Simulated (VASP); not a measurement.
# BaCrF6 (R-3m) in VASP: single point with r2SCAN

Aim: the single point of BaCrF6 with r2SCAN.

Program: VASP 6.6.1. These are calculated values, not measurements. Logs are shortened: lines on timing, memory, paths and dates and some standing lists are left out, and cuts for length are marked.

**1. The cell of the first run**

The structure is trigonal, space group R-3m (No. 166). Conventional cell: a = 7.349 Å, b = 7.349 Å, c = 7.158 Å, α = 90.00°, β = 90.00°, γ = 120.00°. Ba (site symmetry -3m) has 12 F at 2.71 to 3.01 Å and 2 Cr at 3.58 Å within 3.6 Å. Within 2.4 Å of F (site symmetry m) lie 1 Cr at 1.83 Å. Within 2.4 Å of Cr (site symmetry -3m) lie 6 F at 1.83 Å.

**2. Single point, r2SCAN**

File POSCAR:

```
BaCrF6
1.0
    3.6746390100      2.1215524300      2.3859078100
   -3.6746390100      2.1215524300      2.3859078100
    0.0000000000     -4.2431048600      2.3859078100
Ba F Cr
1 6 1
Direct
    0.5000000000      0.5000000000      0.5000000000
    0.2600000000      0.8970000000      0.2600000000
    0.2600000000      0.2600000000      0.8970000000
    0.8970000000      0.2600000000      0.2600000000
    0.7400000000      0.1030000000      0.7400000000
    0.1030000000      0.7400000000      0.7400000000
    0.7400000000      0.7400000000      0.1030000000
    0.0000000000      0.0000000000      0.0000000000
```

File INCAR.step1:

```
PREC = Accurate ; ENCUT = 660
ISMEAR = -1 ; SIGMA = 0.1108
LREAL = False ; LASPH = True
NELM = 120 ; NBANDS = 43
GGA = PE ; ALGO = Normal
EDIFF = 1E-5 ; LWAVE = True
LCHARG = False ; GGA_COMPAT = False
```

File INCAR.step2:

```
PREC = Accurate ; ENCUT = 660
EDIFF = 1E-6 ; ISMEAR = -1
SIGMA = 0.1108 ; LREAL = False
LASPH = True ; NELM = 120
ALGO = Normal ; ISIF = 2
LWAVE = False ; LCHARG = False
METAGGA = R2SCAN ; LMIXTAU = True
NBANDS = 43 ; ISTART = 1
GGA_COMPAT = False
```

File KPOINTS:

```
Automatic mesh
0
Gamma
  4 4 4
  0.5 0.5 0.5
```

Potentials or basis: VASP PAW PBE potentials, release 64 (Ba_sv, F, Cr_sv).

Launch:

```bash
$ cat potpaw_PBE.64/Ba_sv/POTCAR potpaw_PBE.64/F/POTCAR potpaw_PBE.64/Cr_sv/POTCAR > POTCAR
$ cp INCAR.step1 INCAR
$ mpirun -np 1 vasp_std > vasp.out
$ cp INCAR.step2 INCAR
$ mpirun -np 1 vasp_std > vasp.out
```

OUTCAR:

```text
PREC = Accurate
   ENCUT = 660
   EDIFF = 1E-6
   ISMEAR = -1
   LREAL = False
   LASPH = True
   NELM = 120
   ISIF = 2
   METAGGA = R2SCAN
   ISTART = 1

 ion  position               nearest neighbor table
   1  0.500  0.500  0.500-   3 2.71   7 2.71   4 2.71   5 2.71   6 2.71   2 2.71   7 3.01   3 3.01
                             6 3.01   5 3.01   2 3.01   4 3.01   8 3.58   8 3.58
   2  0.260  0.897  0.260-   8 1.83   1 2.71   1 3.01
   3  0.260  0.260  0.897-   8 1.83   1 2.71   1 3.01
   4  0.897  0.260  0.260-   8 1.83   1 2.71   1 3.01
   5  0.740  0.103  0.740-   8 1.83   1 2.71   1 3.01
   6  0.103  0.740  0.740-   8 1.83   1 2.71   1 3.01
   7  0.740  0.740  0.103-   8 1.83   1 2.71   1 3.01
   8  0.000  0.000  0.000-   3 1.83   7 1.83   4 1.83   5 1.83   6 1.83   2 1.83   1 3.58   1 3.58

  LATTYP: Found a trigonal (rhomboedric) cell.
 ALAT       =     4.8679045729
 COS(alpha) =    -0.1396582964

  Lattice vectors:

 A1 = (   3.6746390100,   2.1215524300,   2.3859078100)
 A2 = (  -3.6746390100,   2.1215524300,   2.3859078100)
 A3 = (   0.0000000000,  -4.2431048600,   2.3859078100)

Analysis of symmetry for initial positions (statically):
=====================================================================
 Subroutine PRICEL returns:
 Original cell was already a primitive cell.

 Routine SETGRP: Setting up the symmetry group for a
 trigonal (rhombohedral) supercell.

 Subroutine GETGRP returns: Found 12 space group operations
 (whereof 12 operations were pure point group operations)
 out of a pool of 12 trial point group operations.

The static configuration has the point symmetry D_3d.

Analysis of symmetry for dynamics (positions and initial velocities):
=====================================================================
 Subroutine PRICEL returns:
 Original cell was already a primitive cell.

 Routine SETGRP: Setting up the symmetry group for a
 trigonal (rhombohedral) supercell.

 Subroutine GETGRP returns: Found 12 space group operations
 (whereof 12 operations were pure point group operations)
 out of a pool of 12 trial point group operations.

The dynamic configuration has the point symmetry D_3d.

 Subroutine INISYM returns: Found 12 space group operations
 (whereof 12 operations are pure point group operations),
 and found     1 'primitive' translations

----------------------------------------------------------------------------------------

                                     Primitive cell

  volume of cell :     111.6024

  direct lattice vectors                    reciprocal lattice vectors
     3.674639010  2.121552430  2.385907810     0.136067788  0.078558825  0.139709226
    -3.674639010  2.121552430  2.385907810    -0.136067788  0.078558825  0.139709226
     0.000000000 -4.243104860  2.385907810     0.000000000 -0.157117651  0.139709226

  length of vectors
     4.867906392  4.867906392  4.867904573     0.210248899  0.210248899  0.210248957

  position of ions in fractional coordinates (direct lattice)
     0.500000000  0.500000000  0.500000000
     0.260000000  0.897000000  0.260000000
     0.260000000  0.260000000  0.897000000
     0.897000000  0.260000000  0.260000000
     0.740000000  0.103000000  0.740000000
     0.103000000  0.740000000  0.740000000
     0.740000000  0.740000000  0.103000000
     0.000000000  0.000000000  0.000000000

  ion indices of the primitive-cell ions
   primitive index   ion index
                 1           1
                 2           2
                 3           3
                 4           4
                 5           5
                 6           6
                 7           7
                 8           8

----------------------------------------------------------------------------------------

 KPOINTS: Automatic mesh

Automatic generation of k-mesh.
 Grid dimensions read from file:
 generate k-points for:    4    4    4

 Generating k-lattice:

  Cartesian coordinates                     Fractional coordinates (reciprocal lattice)
     0.034016947  0.019639706  0.034927306     0.250000000  0.000000000  0.000000000
    -0.034016947  0.019639706  0.034927306     0.000000000  0.250000000  0.000000000
     0.000000000 -0.039279413  0.034927306     0.000000000  0.000000000  0.250000000

  Length of vectors
     0.052562225  0.052562225  0.052562239

  Shift w.r.t. Gamma in fractional coordinates (k-lattice)
     0.500000000  0.500000000  0.500000000

 Subroutine IBZKPT returns following result:
 ===========================================

 Found     10 irreducible k-points:

 Following reciprocal coordinates:
            Coordinates               Weight
  0.125000  0.125000  0.125000      2.000000
  0.375000  0.125000  0.125000      6.000000
 -0.375000  0.125000  0.125000      6.000000
 -0.125000  0.125000  0.125000      6.000000
  0.375000  0.375000  0.125000      6.000000
 -0.375000  0.375000  0.125000     12.000000
 -0.125000  0.375000  0.125000     12.000000
 -0.375000 -0.375000  0.125000      6.000000
  0.375000  0.375000  0.375000      2.000000
 -0.375000  0.375000  0.375000      6.000000
   k-points           NKPTS =     10   k-points in BZ     NKDIM =     10   number of bands    NBANDS=     43
   number of dos      NEDOS =    301   number of ions     NIONS =      8
   total plane-waves  NPLWV =  74088
   dimension x,y,z NGX =    42 NGY =   42 NGZ =   42
   dimension x,y,z NGXF=    84 NGYF=   84 NGZF=   84
   ions per type =               1   6   1
   NGX,Y,Z   is equivalent  to a cutoff of  14.34, 14.34, 14.34 a.u.
   NGXF,Y,Z  is equivalent  to a cutoff of  28.69, 28.69, 28.69 a.u.
 SYSTEM =  unknown system
   PREC   = accura    normal or accurate (medium, high low for compatibility)
   ISTART =      1    job   : 0-new  1-cont  2-samecut
   ICHARG =      0    charge: 1-file 2-atom 10-const
   ISPIN  =      1    spin polarized calculation?
   LNONCOLLINEAR =      F non collinear calculations
   LSORBIT =      F    spin-orbit coupling
   LASPH  =      T    aspherical Exc in radial PAW
   ENCUT  =  660.0 eV  48.51 Ry    6.96 a.u.  10.20 10.20 10.20*2*pi/ulx,y,z
   NELM   =    120;   NELMIN=  2; NELMDL=  0     # of ELM steps
   EDIFF  = 0.1E-05   stopping-criterion for ELM
   LREAL  =      F    real-space projection
   EDIFFG = 0.1E-04   stopping-criterion for IOM
   NSW    =      0    number of steps for IOM
   IBRION =     -1    ionic relax: 0-MD 1-quasi-New 2-CG
   NFREE  =      0    steps in history (QN), initial steepest desc. (CG)
   ISIF   =      2    stress and relaxation
   ISYM   =      2    0-nonsym 1-usesym 2-fastsym
   POTIM  = 0.5000    time-step for ionic-motion
   TEBEG  =    0.0;   TEEND  =   0.0 temperature during run
   PSTRESS=    0.0 pullay stress
   NELECT =      66.0000    total number of electrons
   NUPDOWN=      -1.0000    fix difference up-down
   EMIN   =  10.00;   EMAX   =-10.00  energy-range for DOS
   EFERMI =   0.00;   METHOD = LEGACY
   ISMEAR =    -1;   SIGMA  =   0.11  broadening in eV -4-tet -1-fermi 0-gaus
   EFERMI_NEDOS =   21; number of points for ismear=-14 and -15
   IALGO  =     38    algorithm
   IMIX   =      4    mixing-type and parameters
     AMIX     =   0.40;   BMIX     =  1.00
     AMIX_MAG =   1.60;   BMIX_MAG =  1.00
  volume/ion in A,a.u.               =      13.95        94.14
  Fermi-wavevector in a.u.,A,eV,Ry     =   1.374142  2.596752 25.691431  1.888267
  Thomas-Fermi vector in A             =   2.499596
   LORBIT       =      0    0 simple, 1 ext, 2 COOP (PROOUT), +10 PAW based schemes
   METAGGA = R2SCAN    functional components
   LHFCALC =     F    Hartree Fock is set to
   AEXX    =    0.0000 exact exchange contribution
   IVDW    =     0    specifies the selected vdW correction
   LEPSILON=     F    determine dielectric tensor
   LRPA    =     F    only Hartree local field effects (RPA)
 non-spin polarized calculation
  energy-cutoff  :      660.00
  volume of cell :      111.60
 maximum number of plane-waves:      4321
 NGX is ok and might be reduce to    42
   NGX = 21   NGY = 21   NGZ = 21

 number of electron      65.9999984 magnetization

 Free energy of the ion-electron system (eV)
  ---------------------------------------------------
  ext. energy  EPLUGINS =         0.00000000
  ---------------------------------------------------
  free energy    TOTEN  =       -85.62556920 eV

  energy without entropy =      -85.23331137  energy(sigma->0) =      -85.42944028

 E-fermi :   1.5118     XC(G=0): -10.2075

 val. band max:        1.4963315736   @ k =   0.3750   0.3750   0.1250
 cond. band min:       1.5481448159   @ k =  -0.1250   0.3750   0.1250
 fundamental gap:      0.0518132424
 Fermi energy:         1.5118231764

 k-point     1 :       0.1250    0.1250    0.1250
  band No.  band energies     occupation
      1     -74.7841      2.00000
      2     -44.9786      2.00000
      3     -44.9786      2.00000
      4     -44.7105      2.00000
      5     -25.4424      2.00000
      6     -23.4172      2.00000
[... 35 lines left out ...]
     42       9.7968      0.00000
     43       9.7968      0.00000

 k-point     2 :       0.3750    0.1250    0.1250
  band No.  band energies     occupation
      1     -74.7841      2.00000
      2     -44.9787      2.00000
      3     -44.9786      2.00000
      4     -44.7106      2.00000
      5     -25.3999      2.00000
      6     -23.4456      2.00000
[... 35 lines left out ...]
     42       9.8203      0.00000
     43      10.0036      0.00000

 k-point     3 :      -0.3750    0.1250    0.1250
  band No.  band energies     occupation
      1     -74.7841      2.00000
      2     -44.9787      2.00000
      3     -44.9786      2.00000
      4     -44.7106      2.00000
      5     -25.4052      2.00000
      6     -23.4472      2.00000
[... 275 lines left out ...]
      6     -23.3186      2.00000
[... 35 lines left out ...]
     42       9.7337      0.00000
     43      12.4689      0.00000

 k-point    10 :      -0.3750    0.3750    0.3750
  band No.  band energies     occupation
      1     -74.7841      2.00000
      2     -44.9787      2.00000
      3     -44.9787      2.00000
      4     -44.7107      2.00000
      5     -25.3464      2.00000
      6     -23.3368      2.00000
[... 35 lines left out ...]
     42       9.7966      0.00000
     43      11.6925      0.00000

------------------------ aborting loop because EDIFF is reached ----------------------------------------

  FORCE on cell =-STRESS in cart. coord.  units (eV):
  Direction    XX          YY          ZZ          XY          YZ          ZX
  --------------------------------------------------------------------------------------
  -------------------------------------------------------------------------------------
  Total       -2.0336725     -2.0336698      0.8142556      0.0000000     -0.0000000     -0.0000000
  in kB      -29.1956555    -29.1956172     11.6895549      0.0000000     -0.0000000     -0.0000000
  external PRESSURE =     -15.5672392 kB  Pullay stress =       0.0000000 kB

 VOLUME and BASIS-vectors are now :
 -----------------------------------------------------------------------------
  energy-cutoff  :      660.00
  volume of cell :      111.60
      direct lattice vectors                 reciprocal lattice vectors
     3.674639010  2.121552430  2.385907810     0.136067788  0.078558825  0.139709226
    -3.674639010  2.121552430  2.385907810    -0.136067788  0.078558825  0.139709226
     0.000000000 -4.243104860  2.385907810     0.000000000 -0.157117651  0.139709226

 POSITION                                       TOTAL-FORCE (eV/Angst)
 -----------------------------------------------------------------------------------
      0.00000      0.00000      3.57886         0.000000      0.000000     -0.000000
     -2.34075      1.35143      3.38083        -0.601302      0.347161      0.356550
      0.00000     -2.70286      3.38083         0.000000     -0.694323      0.356550
      2.34075      1.35143      3.38083         0.601302      0.347161      0.356550
      2.34075     -1.35143      3.77689         0.601302     -0.347161     -0.356550
     -2.34075     -1.35143      3.77689        -0.601302     -0.347161     -0.356550
      0.00000      2.70286      3.77689         0.000000      0.694323     -0.356550
      0.00000      0.00000      0.00000         0.000000      0.000000     -0.000000
 -----------------------------------------------------------------------------------
    total drift:                               -0.000000      0.000000     -0.000000

  FREE ENERGIE OF THE ION-ELECTRON SYSTEM (eV)
  ---------------------------------------------------
  free  energy   TOTEN  =       -85.6255691976 eV

  energy  without entropy=      -85.2333113665  energy(sigma->0) =      -85.42944028
```

It took 6 min on 1 thread of AMD EPYC 7R43 (Zen 3), shared host; peak memory 0.29 GiB.

What came out:

```yaml
Free_energy: -85.6256 eV
Pressure: -1.6 GPa
Largest_force: 0.781 eV/Å
Band_gap_on_the_k_mesh: zero (bands 33 and 34 overlap by 0.02 eV)
```

Forces in eV/Å, atoms in the order of the input:
```
Ba   0.000  0.000  0.000
F   -0.601  0.347  0.357
F    0.000 -0.694  0.357
F    0.601  0.347  0.357
F    0.601 -0.347 -0.357
F   -0.601 -0.347 -0.357
F    0.000  0.694 -0.357
Cr   0.000  0.000  0.000
```

Caveat: the PAW data sets were made with another functional, which shifts forces and pressure a little; spin-orbit coupling is left out, which moves the levels of the heavy elements; the run has no spin polarisation; semilocal functionals often make such compounds metallic where correlation or magnetic order opens a gap, which also shifts bond lengths.
